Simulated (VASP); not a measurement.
# SiC, excitons with model screening: which settings are enough?

SiC, F-43m (no. 216), 2 atoms in the cell. PBE, BSE with a model dielectric function; PAW potentials Si_GW, C_GW (PBE set). VASP 6.6.1.

Wanted: eps static mean within 1 %; spectrum broadened by 0.3 eV (imaginary part of ε) within 12 %.

k mesh of the G0W0 step: 4 × 4 × 4; Optimised for: spectrum.

POSCAR:
```
SiC
1.0
    0.0000000000      2.1790000000      2.1790000000
    2.1790000000      0.0000000000      2.1790000000
    2.1790000000      2.1790000000      0.0000000000
Si C
1 1
Direct
    0.0000000000      0.0000000000      0.0000000000
    0.7500000000      0.7500000000      0.7500000000
```

The series start from Solver (IBSE): 3; Solver precision: High; Conduction bands in the pairs: 4; Valence bands in the pairs: 3; Largest pair energy, which also ends the spectrum (eV): 25; k mesh: 6 × 6 × 6. Each series keeps the choices made before it, and each single choice may use up half of a tolerance. Times cover all steps of a run.

## Solver (IBSE)

| Solver (IBSE) | Eps static mean | Spectrum broadened by 0.3 eV (imaginary part of ε), largest deviation against the largest value | Time (s) |
|---|---|---|---|
| 3 | 7.806 | 0 % | 95 |
| 2 | 7.806 | 0 % | 101 |
| 1 | 7.788 | 0.074 % | 142 |

Chosen: 3; no other choice that stays within half of the tolerance saves 30 % of the time.

## Solver precision

| Solver precision | Eps static mean | Spectrum broadened by 0.3 eV (imaginary part of ε), largest deviation against the largest value | Time (s) |
|---|---|---|---|
| Low | 7.806 | 0 % | 90 |
| Medium | 7.806 | 0 % | 88 |
| High (reference) | 7.806 | 0 % | 95 |

Chosen: Low, the loosest value from which every tighter one stays within half of the tolerance.

## Conduction bands in the pairs

| Conduction bands in the pairs | Eps static mean | Spectrum broadened by 0.3 eV (imaginary part of ε), largest deviation against the largest value | Time (s) |
|---|---|---|---|
| 1 | 5.542 | 27 % | 78 |
| 2 | 6.892 | 10 % | 83 |
| 4 | 7.806 | 2.1 % | 90 |
| 6 | 7.961 | 0.19 % | 107 |
| 8 (reference) | 7.975 | 0 % | 120 |

Chosen: 6.

## Valence bands in the pairs

| Valence bands in the pairs | Eps static mean | Spectrum broadened by 0.3 eV (imaginary part of ε), largest deviation against the largest value | Time (s) |
|---|---|---|---|
| 1 | 5.707 | 29 % | 88 |
| 2 | 7.655 | 3.1 % | 95 |
| 3 | 7.961 | 0.31 % | 107 |
| 4 (reference) | 7.982 | 0 % | 111 |

Chosen: 3.

## Largest pair energy, which also ends the spectrum (eV)

| Largest pair energy, which also ends the spectrum (eV) | Eps static mean | Spectrum broadened by 0.3 eV (imaginary part of ε), largest deviation against the largest value | Time (s) |
|---|---|---|---|
| 6 | 1.462 | 100 % | 72 |
| 9 | 5.904 | 23 % | 95 |
| 13 | 7.661 | 4.9 % | 98 |
| 18 | 7.905 | 1.7 % | 92 |
| 25 (reference) | 7.961 | 0 % | 107 |

Chosen: 25; the next looser run is off by more than half of the tolerance, so convergence isn't shown beyond this value.

## k mesh

| k mesh | Eps static mean | Spectrum broadened by 0.3 eV (imaginary part of ε), largest deviation against the largest value | Time (s) |
|---|---|---|---|
| 4 × 4 × 4 | 10.07 | 141 % | 71 |
| 6 × 6 × 6 | 7.961 | 26 % | 107 |
| 8 × 8 × 8 (reference) | 7.482 | 0 % | 287 |

Chosen: 8 × 8 × 8; the next looser run is off by more than half of the tolerance, so convergence isn't shown beyond this value.

## All choices together

| Input | Eps static mean | Spectrum broadened by 0.3 eV (imaginary part of ε), largest deviation against the largest value | Time (s) |
|---|---|---|---|
| chosen settings | 7.482 | 0.39 % | 287 |
| reference settings throughout | 7.516 | 0 % | 497 |

The chosen settings stay within the tolerance of the reference run, but the reference itself isn't shown to be converged in: Largest pair energy, which also ends the spectrum (eV), k mesh.

## The input

INCAR.step1:
```
PREC = Accurate
ENCUT = 420
ISMEAR = 0
SIGMA = 0.02
EDIFF = 1E-8
LASPH = T
KPAR = 4
LWAVE = F
LCHARG = F
LEPSILON = T
LRPA = T
```

INCAR.step2, as INCAR.step1 but for:
```
- LWAVE = F
- LEPSILON = T
- LRPA = T
+ LWAVE = T
```

INCAR.step3:
```
PREC = Accurate
ENCUT = 420
ISMEAR = 0
SIGMA = 0.02
EDIFF = 1E-7
LASPH = T
KPAR = 4
LWAVE = T
LCHARG = F
ALGO = Exact
NELM = 1
LOPTICS = T
ISTART = 1
NBANDS = 64
NEDOS = 2000
```

INCAR.step4:
```
PREC = Accurate
ENCUT = 420
ISMEAR = 0
SIGMA = 0.02
LASPH = T
KPAR = 4
LWAVE = T
LCHARG = F
ALGO = EVGW0
NELMGW = 1
ISTART = 1
NBANDS = 64
ENCUTGW = 120
NOMEGA = 48
NBANDSGW = 20
PRECFOCK = Fast
```

INCAR.step5:
```
PREC = Accurate
ENCUT = 420
ISMEAR = 0
SIGMA = 0.02
EDIFF = 1E-7
LASPH = T
KPAR = 4
LWAVE = T
LCHARG = F
LOPTICS = T
NBANDS = 16
NEDOS = 2000
```

INCAR.step6:
```
PREC = Accurate
ENCUT = 420
ISMEAR = 0
SIGMA = 0.02
EDIFF = 1E-7
LASPH = T
KPAR = 4
LWAVE = F
LCHARG = F
ALGO = TDHF
NBANDS = 16
NBANDSO = 3
NBANDSV = 6
IBSE = 3
LHARTREE = T
LADDER = T
LFXC = F
LHFCALC = T
LMODELHF = T
AEXX = 0.1512
HFSCREEN = 1.47
SCISSOR = 0.701
ENCUTGW = 120
PRECFOCK = Fast
ANTIRES = 0
OMEGAMAX = 25
CSHIFT = 0.15
NOMEGA = 1000
ISTART = 1
BSEPREC = Low
```

KPOINTS.step1:
```
k-points
0
Gamma
  10 10 10
```

KPOINTS.step2:
```
k-points
0
Gamma
  4 4 4
```

KPOINTS.step5:
```
Automatic mesh
0
Gamma
  8 8 8
  0 0 0
```

Commands (each step's output is kept before the next begins):
```
cat potpaw_PBE.64/Si_GW/POTCAR potpaw_PBE.64/C_GW/POTCAR > POTCAR
cp INCAR.step1 INCAR
cp KPOINTS.step1 KPOINTS
mpirun -np 4 vasp_std > vasp.out
rm WAVECAR CHG
cp INCAR.step2 INCAR
cp KPOINTS.step2 KPOINTS
mpirun -np 4 vasp_std > vasp.out
cp INCAR.step3 INCAR
mpirun -np 4 vasp_std > vasp.out
cp INCAR.step4 INCAR
mpirun -np 4 vasp_std > vasp.out
rm W*.tmp WAVECAR CHG WAVEDER
cp INCAR.step5 INCAR
cp KPOINTS.step5 KPOINTS
mpirun -np 4 vasp_std > vasp.out
cp INCAR.step6 INCAR
mpirun -np 4 vasp_std > vasp.out
```

Limits: The 8×8×8 mesh is coarse for a spectrum: peaks stand apart that a denser mesh merges; the scissor comes from a small G0W0 step, so absolute energies aren't converged; the pairs hold 3 valence and 6 conduction bands, and what lies beyond is missing from ε.

The chosen input took VASP 6.6.1 287 s on 4 cores (Intel Xeon Platinum 8259CL @ 2.50GHz (Skylake/Cascade Lake)), a shared host.
